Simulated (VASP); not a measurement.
# BaScO3 (Pm-3m) in VASP: further runs

BaScO3 is run at these levels: PBEsol; tasks: relaxation of cell and atoms.

Everything below comes from runs of VASP 6.6.1. Logs are shortened: lines on timing, memory, paths and dates and some standing lists are left out, and cuts for length are marked.

### 1 The cell of the first run

It takes space group Pm-3m (No. 221, cubic). The conventional cell has a = 4.220 Å, b = 4.220 Å, c = 4.220 Å, α = 90.00°, β = 90.00°, γ = 90.00°. Within 3.9 Å of Ba (site symmetry m-3m) lie 12 O at 2.98 Å and 8 Sc at 3.65 Å. Within 2.8 Å of Sc (site symmetry m-3m) lie 6 O at 2.11 Å. O (site symmetry 4/mmm) has 2 Sc at 2.11 Å within 2.8 Å.

### 2 Relaxation of cell and atoms, PBEsol

The input, INCAR:

```
SYSTEM = BaScO3
ALGO = Normal
EDIFF = 1E-6
EDIFFG = -0.05
ENCUT = 600
GGA = PS
IBRION = 2
ISIF = 3
ISMEAR = -1
LASPH = .TRUE.
LCHARG = .FALSE.
LREAL = .FALSE.
LWAVE = .FALSE.
NELM = 80
NSW = 100
PREC = Accurate
SIGMA = 0.1
```

The input, KPOINTS:

```
k-points
0
G
  6 6 6
  0 0 0
```

The input, POSCAR:

```
BaScO3
1.0
    4.2196970000      0.0000000000      0.0000000000
    0.0000000000      4.2196970000      0.0000000000
    0.0000000000      0.0000000000      4.2196970000
Ba Sc O
1 1 3
Direct
    0.0000000000      0.0000000000      0.0000000000
    0.5000000000      0.5000000000      0.5000000000
    0.5000000000      0.5000000000      0.0000000000
    0.5000000000      0.0000000000      0.5000000000
    0.0000000000      0.5000000000      0.5000000000
```

Potentials or basis: VASP PAW PBE potentials, release 64 (Ba_sv, Sc_sv, O).

Command:

```bash
cat potpaw_PBE.64/Ba_sv/POTCAR potpaw_PBE.64/Sc_sv/POTCAR potpaw_PBE.64/O/POTCAR > POTCAR
mpirun -np 1 vasp_std > vasp.out
```

OUTCAR:

```text
SYSTEM = BaScO3
   EDIFF = 1E-6
   EDIFFG = -0.05
   ENCUT = 600
   GGA = PS
   IBRION = 2
   ISIF = 3
   ISMEAR = -1
   LASPH = .TRUE.
   LREAL = .FALSE.
   NELM = 80
   NSW = 100
   PREC = Accurate

 ion  position               nearest neighbor table
   1  0.000  0.000  0.000-   3 2.98   4 2.98   5 2.98   4 2.98   5 2.98   3 2.98   5 2.98   5 2.98
                             3 2.98   4 2.98   4 2.98   3 2.98   2 3.65   2 3.65   2 3.65   2 3.65
   2  0.500  0.500  0.500-   3 2.11   4 2.11   5 2.11   3 2.11   4 2.11   5 2.11   1 3.65   1 3.65
                             1 3.65   1 3.65   1 3.65   1 3.65   1 3.65   1 3.65
   3  0.500  0.500  0.000-   2 2.11   2 2.11   1 2.98   1 2.98   1 2.98   1 2.98
   4  0.500  0.000  0.500-   2 2.11   2 2.11   1 2.98   1 2.98   1 2.98   1 2.98
   5  0.000  0.500  0.500-   2 2.11   2 2.11   1 2.98   1 2.98   1 2.98   1 2.98

  LATTYP: Found a simple cubic cell.
 ALAT       =     4.2196970000

  Lattice vectors:

 A1 = (   4.2196970000,   0.0000000000,   0.0000000000)
 A2 = (   0.0000000000,   4.2196970000,   0.0000000000)
 A3 = (   0.0000000000,   0.0000000000,   4.2196970000)

Analysis of symmetry for initial positions (statically):
=====================================================================
 Subroutine PRICEL returns:
 Original cell was already a primitive cell.

 Routine SETGRP: Setting up the symmetry group for a
 simple cubic supercell.

 Subroutine GETGRP returns: Found 48 space group operations
 (whereof 48 operations were pure point group operations)
 out of a pool of 48 trial point group operations.

The static configuration has the point symmetry O_h .

Analysis of symmetry for dynamics (positions and initial velocities):
=====================================================================
 Subroutine PRICEL returns:
 Original cell was already a primitive cell.

 Routine SETGRP: Setting up the symmetry group for a
 simple cubic supercell.

 Subroutine GETGRP returns: Found 48 space group operations
 (whereof 48 operations were pure point group operations)
 out of a pool of 48 trial point group operations.

The dynamic configuration has the point symmetry O_h .

 Subroutine INISYM returns: Found 48 space group operations
 (whereof 48 operations are pure point group operations),
 and found     1 'primitive' translations

----------------------------------------------------------------------------------------

                                     Primitive cell

  volume of cell :      75.1353

  direct lattice vectors                    reciprocal lattice vectors
     4.219697000  0.000000000  0.000000000     0.236983840  0.000000000  0.000000000
     0.000000000  4.219697000  0.000000000     0.000000000  0.236983840  0.000000000
     0.000000000  0.000000000  4.219697000     0.000000000  0.000000000  0.236983840

  length of vectors
     4.219697000  4.219697000  4.219697000     0.236983840  0.236983840  0.236983840

  position of ions in fractional coordinates (direct lattice)
     0.000000000  0.000000000  0.000000000
     0.500000000  0.500000000  0.500000000
     0.500000000  0.500000000  0.000000000
     0.500000000  0.000000000  0.500000000
     0.000000000  0.500000000  0.500000000

  ion indices of the primitive-cell ions
   primitive index   ion index
                 1           1
                 2           2
                 3           3
                 4           4
                 5           5

----------------------------------------------------------------------------------------

 KPOINTS: k-points

Automatic generation of k-mesh.
 Grid dimensions read from file:
 generate k-points for:    6    6    6

 Generating k-lattice:

  Cartesian coordinates                     Fractional coordinates (reciprocal lattice)
     0.039497307  0.000000000  0.000000000     0.166666667  0.000000000  0.000000000
     0.000000000  0.039497307  0.000000000     0.000000000  0.166666667  0.000000000
     0.000000000  0.000000000  0.039497307     0.000000000  0.000000000  0.166666667

  Length of vectors
     0.039497307  0.039497307  0.039497307

  Shift w.r.t. Gamma in fractional coordinates (k-lattice)
     0.000000000  0.000000000  0.000000000

 Subroutine IBZKPT returns following result:
 ===========================================

 Found     20 irreducible k-points:

 Following reciprocal coordinates:
            Coordinates               Weight
  0.000000  0.000000  0.000000      1.000000
  0.166667  0.000000  0.000000      6.000000
  0.333333  0.000000  0.000000      6.000000
  0.500000  0.000000  0.000000      3.000000
  0.166667  0.166667  0.000000     12.000000
  0.333333  0.166667  0.000000     24.000000
[... 12 lines left out ...]
  0.500000  0.500000  0.333333      6.000000
  0.500000  0.500000  0.500000      1.000000
   k-points           NKPTS =     20   k-points in BZ     NKDIM =     20   number of bands    NBANDS=     23
   number of dos      NEDOS =    301   number of ions     NIONS =      5
   total plane-waves  NPLWV =  46656
   dimension x,y,z NGX =    36 NGY =   36 NGZ =   36
   dimension x,y,z NGXF=    72 NGYF=   72 NGZF=   72
   ions per type =               1   1   3
   NGX,Y,Z   is equivalent  to a cutoff of  14.18, 14.18, 14.18 a.u.
   NGXF,Y,Z  is equivalent  to a cutoff of  28.37, 28.37, 28.37 a.u.
 SYSTEM =  BaScO3
   PREC   = accura    normal or accurate (medium, high low for compatibility)
   ISTART =      0    job   : 0-new  1-cont  2-samecut
   ICHARG =      2    charge: 1-file 2-atom 10-const
   ISPIN  =      1    spin polarized calculation?
   LNONCOLLINEAR =      F non collinear calculations
   LSORBIT =      F    spin-orbit coupling
   LASPH  =      T    aspherical Exc in radial PAW
   ENCUT  =  600.0 eV  44.10 Ry    6.64 a.u.   8.43  8.43  8.43*2*pi/ulx,y,z
   NELM   =     80;   NELMIN=  2; NELMDL= -5     # of ELM steps
   EDIFF  = 0.1E-05   stopping-criterion for ELM
   LREAL  =      F    real-space projection
   EDIFFG = -.5E-01   stopping-criterion for IOM
   NSW    =    100    number of steps for IOM
   IBRION =      2    ionic relax: 0-MD 1-quasi-New 2-CG
   NFREE  =      1    steps in history (QN), initial steepest desc. (CG)
   ISIF   =      3    stress and relaxation
   ISYM   =      2    0-nonsym 1-usesym 2-fastsym
   POTIM  = 0.5000    time-step for ionic-motion
   TEBEG  =    0.0;   TEEND  =   0.0 temperature during run
   PSTRESS=    0.0 pullay stress
   NELECT =      39.0000    total number of electrons
   NUPDOWN=      -1.0000    fix difference up-down
   EMIN   =  10.00;   EMAX   =-10.00  energy-range for DOS
   EFERMI =   0.00;   METHOD = LEGACY
   ISMEAR =    -1;   SIGMA  =   0.10  broadening in eV -4-tet -1-fermi 0-gaus
   EFERMI_NEDOS =   21; number of points for ismear=-14 and -15
   IALGO  =     38    algorithm
   IMIX   =      4    mixing-type and parameters
     AMIX     =   0.40;   BMIX     =  1.00
     AMIX_MAG =   1.60;   BMIX_MAG =  1.00
  volume/ion in A,a.u.               =      15.03       101.41
  Fermi-wavevector in a.u.,A,eV,Ry     =   1.315674  2.486264 23.551674  1.730999
  Thomas-Fermi vector in A             =   2.445840
   LORBIT       =      0    0 simple, 1 ext, 2 COOP (PROOUT), +10 PAW based schemes
   GGA     = PS    functional components
   LHFCALC =     F    Hartree Fock is set to
   AEXX    =    0.0000 exact exchange contribution
   IVDW    =     0    specifies the selected vdW correction
   LEPSILON=     F    determine dielectric tensor
   LRPA    =     F    only Hartree local field effects (RPA)
 conjugate gradient relaxation of ions
 non-spin polarized calculation
  energy-cutoff  :      600.00
  volume of cell :       75.14
 maximum number of plane-waves:      2522
 NGX is ok and might be reduce to    36
   NGX = 17   NGY = 17   NGZ = 17

--------------------------------------- Ionic step        1  -------------------------------------------

 number of electron      39.0000020 magnetization

 Free energy of the ion-electron system (eV)
  ---------------------------------------------------
  ext. energy  EPLUGINS =         0.00000000
  ---------------------------------------------------
  free energy    TOTEN  =       -38.61219196 eV

  energy without entropy =      -38.45704096  energy(sigma->0) =      -38.53461646

------------------------ aborting loop because EDIFF is reached ----------------------------------------

  FORCE on cell =-STRESS in cart. coord.  units (eV):
  Direction    XX          YY          ZZ          XY          YZ          ZX
  --------------------------------------------------------------------------------------
  -------------------------------------------------------------------------------------
  Total       -2.3520929     -2.3520929     -2.3520929     -0.0000000     -0.0000000      0.0000000
  in kB      -50.1558110    -50.1558110    -50.1558110     -0.0000000     -0.0000000      0.0000000
  external PRESSURE =     -50.1558110 kB  Pullay stress =       0.0000000 kB
[... 63 lines left out ...]
  energy  without entropy=      -38.4945529105  energy(sigma->0) =      -38.57067681

--------------------------------------- Ionic step        3  -------------------------------------------

 number of electron      38.9999990 magnetization

 Free energy of the ion-electron system (eV)
  ---------------------------------------------------
  ext. energy  EPLUGINS =         0.00000000
  ---------------------------------------------------
  free energy    TOTEN  =       -38.66481837 eV

  energy without entropy =      -38.51158447  energy(sigma->0) =      -38.58820142

 E-fermi :   1.7311     XC(G=0): -10.8840

 val. band max:        1.7296467025   @ k =   0.5000   0.5000   0.3333
 cond. band min:       1.7490561856   @ k =   0.5000   0.3333   0.0000
 fundamental gap:      0.0194094831
 Fermi energy:         1.7310554835

 k-point     1 :       0.0000    0.0000    0.0000
  band No.  band energies     occupation
      1     -44.4389      2.00000
      2     -23.2768      2.00000
      3     -23.2768      2.00000
      4     -23.2768      2.00000
      5     -23.0966      2.00000
      6     -14.3273      2.00000
[... 541 lines left out ...]
  FREE ENERGIE OF THE ION-ELECTRON SYSTEM (eV)
  ---------------------------------------------------
  free  energy   TOTEN  =       -38.6648183663 eV

  energy  without entropy=      -38.5115844655  energy(sigma->0) =      -38.58820142

 reached required accuracy - stopping structural energy minimisation
```

It took 3 min on 1 thread of Intel Xeon 8259CL, shared host; peak memory 0.25 GiB.

Results:

```yaml
Free_energy: -38.6648 eV
Relaxed_volume: 14.38 Å³/atom
Relaxed_cell: a = 4.158 Å, b = 4.158 Å, c = 4.158 Å, α = 90.00°, β = 90.00°, γ = 90.00°
Space_group_after_relaxing_to_0.1_Å: Pm-3m (No. 221)
Energy_gained_by_relaxing: 10.5 meV/atom
Ionic_steps: 3
Pressure_after_relaxing: 0.0 GPa
Band_gap_on_the_k_mesh: zero (an odd number of electrons rules out a gap without spin polarisation)
```

Step by step:
| step | energy change (eV) | largest force (eV/Å) | pressure (GPa) | volume (Å³) |
| --- | --- | --- | --- | --- |
| 1 | 0.0000 | 0.0000 | -5.02 | 75.14 |
| 2 | -0.0346 | 0.0000 | 3.34 | 70.14 |
| 3 | -0.0526 | 0.0000 | 0.00 | 71.91 |

Final structure:
```
Ba Sc O
1.0
     4.15845    0.00000    0.00000
     0.00000    4.15845    0.00000
     0.00000    0.00000    4.15845
Ba Sc O
1 1 3
Direct
  0.00000 0.00000 0.00000
  0.50000 0.50000 0.50000
  0.50000 0.50000 0.00000
  0.50000 0.00000 0.50000
  0.00000 0.50000 0.50000
```

Caveat: the PAW data sets were made with another functional, which shifts forces and pressure a little; spin-orbit coupling is left out, which moves the levels of the heavy elements; an odd number of electrons without spin polarisation forces a metal; a magnetic or distorted state may lie lower.

### 3 Relaxation of cell and atoms, PBEsol, target pressure 2 GPa, at which the enthalpy is minimised

The input, INCAR:

```
SYSTEM = BaScO3
  ALGO = Normal
  EDIFF = 1E-6
  EDIFFG = -0.05
  ENCUT = 600
  GGA = PS
  IBRION = 2
  ISIF = 3
  ISMEAR = -1
  LASPH = .True.
  LCHARG = .False.
  LREAL = .False.
  LWAVE = .False.
  NELM = 80
  NSW = 100
  PREC = Accurate
  PSTRESS = 20.0
  SIGMA = 0.1
```

The input, KPOINTS:

```
k-points
0
Gamma
  6 6 6
  0 0 0
```

POSCAR is that of step 2.

Potentials or basis: VASP PAW PBE potentials, release 64 (Ba_sv, Sc_sv, O).

Command:

```bash
cat potpaw_PBE.64/Ba_sv/POTCAR potpaw_PBE.64/Sc_sv/POTCAR potpaw_PBE.64/O/POTCAR > POTCAR
mpirun -np 1 vasp_std > vasp.out
```

Run time: 3.2 min. Hardware: 1 thread of Intel Xeon 8259CL, shared host; peak memory 0.24 GiB.

Results (log left out):

```yaml
Free_energy: -38.6582 eV
Relaxed_volume: 14.16 Å³/atom
Relaxed_cell: a = 4.137 Å, b = 4.137 Å, c = 4.137 Å, α = 90.00°, β = 90.00°, γ = 90.00°
Space_group_after_relaxing_to_0.1_Å: Pm-3m (No. 221)
Energy_change_on_relaxing_the_run_minimises_the_enthalpy: -9.2 meV/atom
Ionic_steps: 3
Pressure_after_relaxing: 2.0 GPa
Band_gap_on_the_k_mesh: zero (an odd number of electrons rules out a gap without spin polarisation)
```

The path:
```tsv
step	energy change (eV)	largest force (eV/Å)	pressure (GPa)	volume (Å³)
1	0.0000	0.0000	-5.02	75.14
2	0.0299	0.0000	7.49	68.20
3	-0.0460	0.0000	1.98	70.82
```

Final structure:
```
CELL_PARAMETERS angstrom
4.13739 0.00000 0.00000
0.00000 4.13739 0.00000
0.00000 0.00000 4.13739
ATOMIC_POSITIONS crystal
Ba 0.00000 0.00000 0.00000
Sc 0.50000 0.50000 0.50000
O 0.50000 0.50000 0.00000
O 0.50000 0.00000 0.50000
O 0.00000 0.50000 0.50000
```

Levels at points of the mesh, in eV from the Fermi level:
| k point | band 16 | band 17 | band 18 | band 19 | band 20 | band 21 | band 22 | band 23 |
| --- | --- | --- | --- | --- | --- | --- | --- | --- |
| (0.00, 0.00, 0.00) | -0.70 | -0.70 | 0.22 | 0.22 | 0.22 | 4.49 | 4.49 | 4.49 |
| (0.50, 0.00, 0.00) | -1.44 | -1.17 | -1.17 | -0.13 | -0.13 | 4.95 | 6.36 | 6.36 |
| (0.50, 0.50, 0.00) | -1.89 | -0.72 | -0.62 | -0.62 | 0.17 | 6.33 | 6.33 | 6.87 |
| (0.50, 0.50, 0.50) | -1.86 | -1.86 | 0.24 | 0.24 | 0.24 | 6.58 | 6.58 | 6.58 |

Caveat: the cell is relaxed towards a set pressure, so the run minimises the enthalpy, not the energy; the PAW data sets were made with another functional, which shifts forces and pressure a little; spin-orbit coupling is left out, which moves the levels of the heavy elements; an odd number of electrons without spin polarisation forces a metal; a magnetic or distorted state may lie lower.

### 4 Relaxation of cell and atoms, PBEsol, target pressure 5 GPa, at which the enthalpy is minimised

The input, INCAR:

```
ALGO     = Normal         # electronic algorithm
EDIFF    = 1E-6           # SCF threshold, eV
EDIFFG   = -0.05          # ionic threshold
ENCUT    = 600            # plane-wave cutoff, eV
GGA      = PS             # functional
IBRION   = 2              # ionic algorithm
ISIF     = 3              # what is computed and relaxed
ISMEAR   = -1             # smearing method
LASPH    = True           # aspherical terms in the spheres
LCHARG   = False          # write CHGCAR
LREAL    = False          # projectors in reciprocal space
LWAVE    = False          # write WAVECAR
NELM     = 60             # most SCF steps
NSW      = 100            # ionic steps
PREC     = Accurate       # precision mode
PSTRESS  = 50.0         
SIGMA    = 0.1            # smearing width, eV
```

The input, KPOINTS:

```
k-points
0
Gamma
  6 6 6
```

POSCAR is that of step 3.

Command:

```bash
cat potpaw_PBE.64/Ba_sv/POTCAR potpaw_PBE.64/Sc_sv/POTCAR potpaw_PBE.64/O/POTCAR > POTCAR
mpirun -np 1 vasp_std > vasp.out
```

It took 3 min on 1 thread of Intel Xeon 8259CL, shared host; peak memory 0.24 GiB.

The run converged. Its results:

* Free energy: -38.6268 eV
* Relaxed volume: 13.87 Å³/atom
* Relaxed cell: a = 4.109 Å, b = 4.109 Å, c = 4.109 Å, α = 90.00°, β = 90.00°, γ = 90.00°
* Space group after relaxing (to 0.1 Å): Pm-3m (No. 221)
* Energy change on relaxing (the run minimises the enthalpy): -2.9 meV/atom
* Ionic steps: 3
* Pressure after relaxing: 4.9 GPa
* Band gap on the k mesh: zero (an odd number of electrons rules out a gap without spin polarisation)

Step by step:
```
step  energy change (eV)  largest force (eV/Å)  pressure (GPa)  volume (Å³)
   1              0.0000                0.0000           -5.02        75.14
   2              0.2241                0.0000           14.76        65.38
   3             -0.0146                0.0000            4.91        69.36
```

Final structure:
```
Ba Sc O
1.0
     4.10865    0.00000    0.00000
     0.00000    4.10865    0.00000
     0.00000    0.00000    4.10865
Ba Sc O
1 1 3
Direct
  0.00000 0.00000 0.00000
  0.50000 0.50000 0.50000
  0.50000 0.50000 0.00000
  0.50000 0.00000 0.50000
  0.00000 0.50000 0.50000
```

Levels at points of the mesh, in eV from the Fermi level:
```tsv
k point	band 17	band 18	band 19	band 20	band 21	band 22
(0.00, 0.00, 0.00)	-0.73	0.24	0.24	0.24	4.53	4.53
(0.50, 0.00, 0.00)	-1.20	-1.20	-0.12	-0.12	5.01	6.48
(0.50, 0.50, 0.00)	-0.70	-0.62	-0.62	0.16	6.44	6.44
(0.50, 0.50, 0.50)	-1.86	0.24	0.24	0.24	6.67	6.67
```

Caveat: the cell is relaxed towards a set pressure, so the run minimises the enthalpy, not the energy; the PAW data sets were made with another functional, which shifts forces and pressure a little; spin-orbit coupling is left out, which moves the levels of the heavy elements; an odd number of electrons without spin polarisation forces a metal; a magnetic or distorted state may lie lower.

(Continued in part 2 of 2.)
